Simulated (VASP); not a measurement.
# BPO4 (I-4) in VASP: a series of runs

The runs below take BPO4 through band structure, with LAK, PBE, LDA, PBEsol.

Program: VASP 6.6.1. These are calculated values, not measurements. Logs are shortened: lines on timing, memory, paths and dates and some standing lists are left out, and cuts for length are marked.

## (1) Starting point

The structure is tetragonal, space group I-4 (No. 82). Conventional cell: a = 4.332 Å, b = 4.332 Å, c = 6.640 Å, α = 90.00°, β = 90.00°, γ = 90.00°. P (site symmetry -4) is surrounded by 4 O at 1.54 Å. O (site symmetry 1) is surrounded by 1 B at 1.44 Å and 1 P at 1.54 Å. B (site symmetry -4) is surrounded by 4 O at 1.44 Å.

## (2) Band structure, LAK

INCAR reads:

```
SYSTEM = BPO4
ALGO     = Normal         ! electronic algorithm
EDIFF    = 1E-6           ! SCF threshold, eV
ENCUT    = 520            ! plane-wave cutoff, eV
ISIF     = 2              ! what is computed and relaxed
ISMEAR   = -1             ! smearing method
LASPH    = .True.         ! aspherical terms in the spheres
LCHARG   = .False.        ! write CHGCAR
LMIXTAU  = .True.       
LREAL    = .False.        ! projectors in reciprocal space
LWAVE    = .False.        ! write WAVECAR
METAGGA  = LAK            ! meta-GGA
NBANDS   = 25             ! bands
NELM     = 100            ! most SCF steps
PREC     = Accurate       ! precision mode
SIGMA    = 0.05           ! smearing width, eV
```

KPOINTS reads:

```
k-points
0
Gamma
  9 9 9
  0 0 0
```

POSCAR reads:

```
BPO4
1.0
   -2.1660000000      2.1660000000      3.3200000000
    2.1660000000     -2.1660000000      3.3200000000
    2.1660000000      2.1660000000     -3.3200000000
P O B
1 4 1
Direct
    0.0000000000      0.0000000000      0.0000000000
    0.0070000000      0.6090000000      0.8780000000
    0.8710000000      0.9930000000      0.6020000000
    0.7310000000      0.1290000000      0.1220000000
    0.3910000000      0.2690000000      0.3980000000
    0.7500000000      0.2500000000      0.5000000000
```

KPOINTS_OPT reads:

```
path GXYSGZS1NPY1Z,XP
10
line-mode
reciprocal
 0.0000000000  0.0000000000  0.0000000000  G
 0.0000000000  0.0000000000  0.5000000000  X

 0.0000000000  0.0000000000  0.5000000000  X
-0.2128191682  0.2128191682  0.5000000000  Y

-0.2128191682  0.2128191682  0.5000000000  Y
-0.3564095841  0.3564095841  0.3564095841  S

-0.3564095841  0.3564095841  0.3564095841  S
 0.0000000000  0.0000000000  0.0000000000  G

 0.0000000000  0.0000000000  0.0000000000  G
 0.5000000000  0.5000000000 -0.5000000000  Z

 0.5000000000  0.5000000000 -0.5000000000  Z
 0.3564095841  0.6435904159 -0.3564095841  S1

 0.3564095841  0.6435904159 -0.3564095841  S1
 0.0000000000  0.5000000000  0.0000000000  N

 0.0000000000  0.5000000000  0.0000000000  N
 0.2500000000  0.2500000000  0.2500000000  P

 0.2500000000  0.2500000000  0.2500000000  P
 0.5000000000  0.5000000000 -0.2128191682  Y1

 0.5000000000  0.5000000000 -0.2128191682  Y1
 0.5000000000  0.5000000000 -0.5000000000  Z

 0.0000000000  0.0000000000  0.5000000000  X
 0.2500000000  0.2500000000  0.2500000000  P
```

Potentials or basis: VASP PAW PBE potentials, release 64 (P, O, B).

Command:

```sh
$ cat potpaw_PBE.64/P/POTCAR potpaw_PBE.64/O/POTCAR potpaw_PBE.64/B/POTCAR > POTCAR
$ mpirun -np 1 vasp_std > vasp.out
```

OUTCAR:

```text
SYSTEM = BPO4
   EDIFF = 1E-6
   ENCUT = 520
   ISIF = 2
   ISMEAR = -1
   LASPH = .True.
   LREAL = .False.
   METAGGA = LAK
   NELM = 100
   PREC = Accurate

 ion  position               nearest neighbor table
   1  0.000  0.000  0.000-   2 1.54   4 1.54   5 1.54   3 1.54
   2  0.007  0.609  0.878-   6 1.44   1 1.54
   3  0.871  0.993  0.602-   6 1.44   1 1.54
   4  0.731  0.129  0.122-   6 1.44   1 1.54
   5  0.391  0.269  0.398-   6 1.44   1 1.54
   6  0.750  0.250  0.500-   3 1.44   2 1.44   4 1.44   5 1.44

  LATTYP: Found a body centered tetragonal cell.
 ALAT       =     4.3320000000
 C/A-ratio  =     1.5327793167

  Lattice vectors:

 A1 = (  -2.1660000000,   2.1660000000,   3.3200000000)
 A2 = (   2.1660000000,  -2.1660000000,   3.3200000000)
 A3 = (   2.1660000000,   2.1660000000,  -3.3200000000)

Analysis of symmetry for initial positions (statically):
=====================================================================
 Subroutine PRICEL returns:
 Original cell was already a primitive cell.

 Routine SETGRP: Setting up the symmetry group for a
 body centered tetragonal supercell.

 Subroutine GETGRP returns: Found  4 space group operations
 (whereof  4 operations were pure point group operations)
 out of a pool of 16 trial point group operations.

The static configuration has the point symmetry S_4 .

Analysis of symmetry for dynamics (positions and initial velocities):
=====================================================================
 Subroutine PRICEL returns:
 Original cell was already a primitive cell.

 Routine SETGRP: Setting up the symmetry group for a
 body centered tetragonal supercell.

 Subroutine GETGRP returns: Found  4 space group operations
 (whereof  4 operations were pure point group operations)
 out of a pool of 16 trial point group operations.

The dynamic configuration has the point symmetry S_4 .

 Subroutine INISYM returns: Found  4 space group operations
 (whereof  4 operations are pure point group operations),
 and found     1 'primitive' translations

----------------------------------------------------------------------------------------

                                     Primitive cell

  volume of cell :      62.3039

  direct lattice vectors                    reciprocal lattice vectors
    -2.166000000  2.166000000  3.320000000     0.000000000  0.230840259  0.150602410
     2.166000000 -2.166000000  3.320000000     0.230840259  0.000000000  0.150602410
     2.166000000  2.166000000 -3.320000000     0.230840259  0.230840259  0.000000000

  length of vectors
     4.517246064  4.517246064  4.517246064     0.275623495  0.275623495  0.326457424

  position of ions in fractional coordinates (direct lattice)
     0.000000000  0.000000000  0.000000000
     0.007000000  0.609000000  0.878000000
     0.871000000  0.993000000  0.602000000
     0.731000000  0.129000000  0.122000000
     0.391000000  0.269000000  0.398000000
     0.750000000  0.250000000  0.500000000

  ion indices of the primitive-cell ions
   primitive index   ion index
                 1           1
                 2           2
                 3           3
                 4           4
                 5           5
                 6           6

----------------------------------------------------------------------------------------

 KPOINTS: k-points

Automatic generation of k-mesh.
 Grid dimensions read from file:
 generate k-points for:    9    9    9

 Generating k-lattice:

  Cartesian coordinates                     Fractional coordinates (reciprocal lattice)
     0.000000000  0.025648918  0.016733601     0.111111111 -0.000000000  0.000000000
     0.025648918  0.000000000  0.016733601    -0.000000000  0.111111111  0.000000000
     0.025648918  0.025648918  0.000000000     0.000000000  0.000000000  0.111111111

  Length of vectors
     0.030624833  0.030624833  0.036273047

  Shift w.r.t. Gamma in fractional coordinates (k-lattice)
     0.000000000  0.000000000  0.000000000

 Subroutine IBZKPT returns following result:
 ===========================================

 Found    105 irreducible k-points:

 Following reciprocal coordinates:
            Coordinates               Weight
  0.000000  0.000000  0.000000      1.000000
  0.111111  0.000000 -0.000000      8.000000
  0.222222 -0.000000  0.000000      8.000000
  0.333333  0.000000  0.000000      8.000000
  0.444444 -0.000000  0.000000      8.000000
  0.111111  0.111111 -0.000000      8.000000
[... 16 lines left out ...]
  0.444444  0.222222  0.000000      8.000000
 -0.222222 -0.444444 -0.000000      8.000000
 [... further k-points ...]
   k-points           NKPTS =    105   k-points in BZ     NKDIM =    105   number of bands    NBANDS=     25
   number of dos      NEDOS =    301   number of ions     NIONS =      6
   total plane-waves  NPLWV =  46656
   dimension x,y,z NGX =    36 NGY =   36 NGZ =   36
   dimension x,y,z NGXF=    72 NGYF=   72 NGZF=   72
   ions per type =               1   4   1
   NGX,Y,Z   is equivalent  to a cutoff of  13.25, 13.25, 13.25 a.u.
   NGXF,Y,Z  is equivalent  to a cutoff of  26.50, 26.50, 26.50 a.u.
 SYSTEM =  BPO4
   PREC   = accura    normal or accurate (medium, high low for compatibility)
   ISTART =      0    job   : 0-new  1-cont  2-samecut
   ICHARG =      2    charge: 1-file 2-atom 10-const
   ISPIN  =      1    spin polarized calculation?
   LNONCOLLINEAR =      F non collinear calculations
   LSORBIT =      F    spin-orbit coupling
   LASPH  =      T    aspherical Exc in radial PAW
   ENCUT  =  520.0 eV  38.22 Ry    6.18 a.u.   8.40  8.40  8.40*2*pi/ulx,y,z
   NELM   =    100;   NELMIN=  2; NELMDL= -5     # of ELM steps
   EDIFF  = 0.1E-05   stopping-criterion for ELM
   LREAL  =      F    real-space projection
   EDIFFG = 0.1E-04   stopping-criterion for IOM
   NSW    =      0    number of steps for IOM
   IBRION =     -1    ionic relax: 0-MD 1-quasi-New 2-CG
   NFREE  =      0    steps in history (QN), initial steepest desc. (CG)
   ISIF   =      2    stress and relaxation
   ISYM   =      2    0-nonsym 1-usesym 2-fastsym
   POTIM  = 0.5000    time-step for ionic-motion
   TEBEG  =    0.0;   TEEND  =   0.0 temperature during run
   PSTRESS=    0.0 pullay stress
   NELECT =      32.0000    total number of electrons
   NUPDOWN=      -1.0000    fix difference up-down
   EMIN   =  10.00;   EMAX   =-10.00  energy-range for DOS
   EFERMI =   0.00;   METHOD = LEGACY
   ISMEAR =    -1;   SIGMA  =   0.05  broadening in eV -4-tet -1-fermi 0-gaus
   EFERMI_NEDOS =   21; number of points for ismear=-14 and -15
   IALGO  =     38    algorithm
   IMIX   =      4    mixing-type and parameters
     AMIX     =   0.40;   BMIX     =  1.00
     AMIX_MAG =   1.60;   BMIX_MAG =  1.00
  volume/ion in A,a.u.               =      10.38        70.07
  Fermi-wavevector in a.u.,A,eV,Ry     =   1.311052  2.477529 23.386465  1.718857
  Thomas-Fermi vector in A             =   2.441540
   LORBIT       =      0    0 simple, 1 ext, 2 COOP (PROOUT), +10 PAW based schemes
   METAGGA = LAK    functional components
   LHFCALC =     F    Hartree Fock is set to
   AEXX    =    0.0000 exact exchange contribution
   IVDW    =     0    specifies the selected vdW correction
   LEPSILON=     F    determine dielectric tensor
   LRPA    =     F    only Hartree local field effects (RPA)
 non-spin polarized calculation
  energy-cutoff  :      520.00
  volume of cell :       62.30
 maximum number of plane-waves:      1700
 NGX is ok and might be reduce to    36
   NGX = 17   NGY = 17   NGZ = 17

 number of electron      31.9999993 magnetization

 Free energy of the ion-electron system (eV)
  ---------------------------------------------------
  ext. energy  EPLUGINS =         0.00000000
  ---------------------------------------------------
  free energy    TOTEN  =       -44.44161657 eV

  energy without entropy =      -44.44161657  energy(sigma->0) =      -44.44161657

 E-fermi :   1.4774     XC(G=0): -10.4775

 val. band max:        0.4058546464   @ k =  -0.4444  -0.4444   0.4444
 cond. band min:       8.5492199370   @ k =   0.0000   0.0000   0.0000
 fundamental gap:      8.1433652907
 Fermi energy:         1.4773605690

 k-point     1 :       0.0000    0.0000    0.0000
  band No.  band energies     occupation
      1     -22.3562      2.00000
      2     -19.0447      2.00000
      3     -19.0447      2.00000
      4     -18.8505      2.00000
      5     -10.9361      2.00000
      6      -6.9219      2.00000
[... 17 lines left out ...]
     24      16.1628      0.00000
     25      16.4287      0.00000

 k-point     2 :       0.1111    0.0000   -0.0000
  band No.  band energies     occupation
      1     -22.2997      2.00000
      2     -19.1274      2.00000
      3     -19.0526      2.00000
      4     -18.8863      2.00000
      5     -10.8080      2.00000
      6      -6.9291      2.00000
[... 17 lines left out ...]
     24      16.4081      0.00000
     25      16.9546      0.00000

 k-point     3 :       0.2222   -0.0000    0.0000
  band No.  band energies     occupation
      1     -22.1400      2.00000
      2     -19.3967      2.00000
      3     -19.0700      2.00000
      4     -18.9302      2.00000
      5     -10.4759      2.00000
      6      -6.9770      2.00000
[... 17 lines left out ...]
     24      16.4721      0.00000
     25      17.2660      0.00000

 k-point     4 :       0.3333    0.0000    0.0000
  band No.  band energies     occupation
      1     -21.9153      2.00000
      2     -19.7578      2.00000
      3     -19.0851      2.00000
      4     -18.9637      2.00000
      5     -10.0785      2.00000
      6      -7.0470      2.00000
[... 17 lines left out ...]
     24      16.3333      0.00000
     25      17.4643      0.00000
[... 477 lines left out ...]
 k-point    22 :      -0.2222   -0.3333    0.0000
  band No.  band energies     occupation
      1     -21.6022      2.00000
      2     -20.1525      2.00000
      3     -19.1291      2.00000
      4     -19.0237      2.00000
      5      -9.5200      2.00000
      6      -7.4820      2.00000
[... 17 lines left out ...]
     24      16.4474      0.00000
     25      17.1613      0.00000

 k-point    23 :       0.4444    0.2222    0.0000
  band No.  band energies     occupation
      1     -21.5083      2.00000
      2     -20.2724      2.00000
      3     -19.1339      2.00000
      4     -19.0233      2.00000
      5      -9.4071      2.00000
      6      -7.6487      2.00000
[... 17 lines left out ...]
     24      16.3363      0.00000
     25      16.8130      0.00000

 k-point    24 :      -0.2222   -0.4444   -0.0000
  band No.  band energies     occupation
      1     -21.5083      2.00000
      2     -20.2731      2.00000
      3     -19.1228      2.00000
      4     -19.0339      2.00000
      5      -9.4060      2.00000
      6      -7.6437      2.00000
[... 17 lines left out ...]
     24      16.1764      0.00000
     25      17.0386      0.00000

 [... further k-points ...]
[... 5 lines left out ...]
  --------------------------------------------------------------------------------------
  -------------------------------------------------------------------------------------
  Total        0.7882784      0.7882784      0.6370024      0.0000328      0.0000000      0.0000000
  in kB       20.2710015     20.2710015     16.3808585      0.0008442      0.0000000      0.0000000
  external PRESSURE =      18.9742872 kB  Pullay stress =       0.0000000 kB

 VOLUME and BASIS-vectors are now :
 -----------------------------------------------------------------------------
  energy-cutoff  :      520.00
  volume of cell :       62.30
      direct lattice vectors                 reciprocal lattice vectors
    -2.166000000  2.166000000  3.320000000     0.000000000  0.230840259  0.150602410
     2.166000000 -2.166000000  3.320000000     0.230840259  0.000000000  0.150602410
     2.166000000  2.166000000 -3.320000000     0.230840259  0.230840259  0.000000000

 POSITION                                       TOTAL-FORCE (eV/Angst)
 -----------------------------------------------------------------------------------
      0.00000      0.00000      0.00000        -0.000000      0.000000      0.000000
      3.20568      0.59782     -0.86984         1.231930      0.169013      1.284858
      1.56818      1.03968      4.18984        -0.169013      1.231930     -1.284858
     -1.03968      1.56818      2.45016        -1.231930     -0.169013      1.284858
      0.59782      1.12632      0.86984         0.169013     -1.231930     -1.284858
      0.00000      2.16600      1.66000         0.000000      0.000000      0.000000
 -----------------------------------------------------------------------------------
    total drift:                                0.000002     -0.000005      0.000004

  FREE ENERGIE OF THE ION-ELECTRON SYSTEM (eV)
  ---------------------------------------------------
  free  energy   TOTEN  =       -44.4416165684 eV

  energy  without entropy=      -44.4416165683  energy(sigma->0) =      -44.44161657
```

Wall time 21 min (1 thread of Intel Xeon Platinum 8259CL at 2.50GHz (Skylake/Cascade Lake), shared host); peak memory 0.36 GiB.

Results:

```yaml
Free_energy: -44.4416 eV
Pressure: 1.9 GPa
Largest_force: 1.788 eV/Å
Band_gap_on_the_k_mesh: 8.14 eV, indirect (least direct gap 8.36 eV)
Band_gap_along_the_path: 8.13 eV, indirect (least direct gap 8.36 eV)
```

Forces on the atoms (eV/Å):
```
P    0.000  0.000  0.000
O    1.232  0.169  1.285
O   -0.169  1.232 -1.285
O   -1.232 -0.169  1.285
O    0.169 -1.232 -1.285
B    0.000  0.000  0.000
```

Levels at the corners of the path, in eV from the valence-band top:
| point | band 13 | band 14 | band 15 | band 16 | band 17 | band 18 | band 19 | band 20 |
| --- | --- | --- | --- | --- | --- | --- | --- | --- |
| Γ | -1.24 | -1.08 | -0.23 | -0.23 | 8.13 | 9.49 | 11.83 | 11.83 |
| X | -0.91 | -0.62 | -0.21 | -0.13 | 10.68 | 10.74 | 11.06 | 11.86 |
| X | -0.91 | -0.62 | -0.21 | -0.13 | 10.68 | 10.74 | 11.06 | 11.86 |
| Y | -1.01 | -0.85 | -0.31 | -0.21 | 10.41 | 10.81 | 11.12 | 11.65 |
| Y | -1.01 | -0.85 | -0.31 | -0.21 | 10.41 | 10.81 | 11.12 | 11.65 |
| S | -1.43 | -1.25 | -0.27 | -0.14 | 10.14 | 10.64 | 11.37 | 11.58 |
| S | -1.43 | -1.25 | -0.27 | -0.14 | 10.14 | 10.64 | 11.37 | 11.58 |
| Γ | -1.24 | -1.08 | -0.23 | -0.23 | 8.13 | 9.49 | 11.83 | 11.83 |
| Γ | -1.24 | -1.08 | -0.23 | -0.23 | 8.13 | 9.49 | 11.83 | 11.83 |
| Z | -2.12 | -2.11 | 0.00 | 0.00 | 10.64 | 10.64 | 10.88 | 11.15 |
| Z | -2.12 | -2.11 | 0.00 | 0.00 | 10.64 | 10.64 | 10.88 | 11.15 |
| S1 | -1.43 | -1.25 | -0.27 | -0.14 | 10.14 | 10.64 | 11.37 | 11.58 |
| S1 | -1.43 | -1.25 | -0.27 | -0.14 | 10.14 | 10.64 | 11.37 | 11.58 |
| N | -1.51 | -0.82 | -0.37 | -0.05 | 10.00 | 10.84 | 11.34 | 11.66 |
| N | -1.51 | -0.82 | -0.37 | -0.05 | 10.00 | 10.84 | 11.34 | 11.66 |
| P | -1.00 | -0.67 | -0.35 | -0.26 | 10.62 | 10.74 | 10.91 | 11.51 |
| P | -1.00 | -0.67 | -0.35 | -0.26 | 10.62 | 10.74 | 10.91 | 11.51 |
| Y1 | -1.01 | -0.85 | -0.31 | -0.21 | 10.41 | 10.81 | 11.12 | 11.65 |
| Y1 | -1.01 | -0.85 | -0.31 | -0.21 | 10.41 | 10.81 | 11.12 | 11.65 |
| Z | -2.12 | -2.11 | 0.00 | 0.00 | 10.64 | 10.64 | 10.88 | 11.15 |
| X | -0.91 | -0.62 | -0.21 | -0.13 | 10.68 | 10.74 | 11.06 | 11.86 |
| P | -1.00 | -0.67 | -0.35 | -0.26 | 10.62 | 10.74 | 10.91 | 11.51 |

Caveat: the PAW data sets were made with another functional, which shifts forces and pressure a little.

(Part 1 of 2 ends here.)
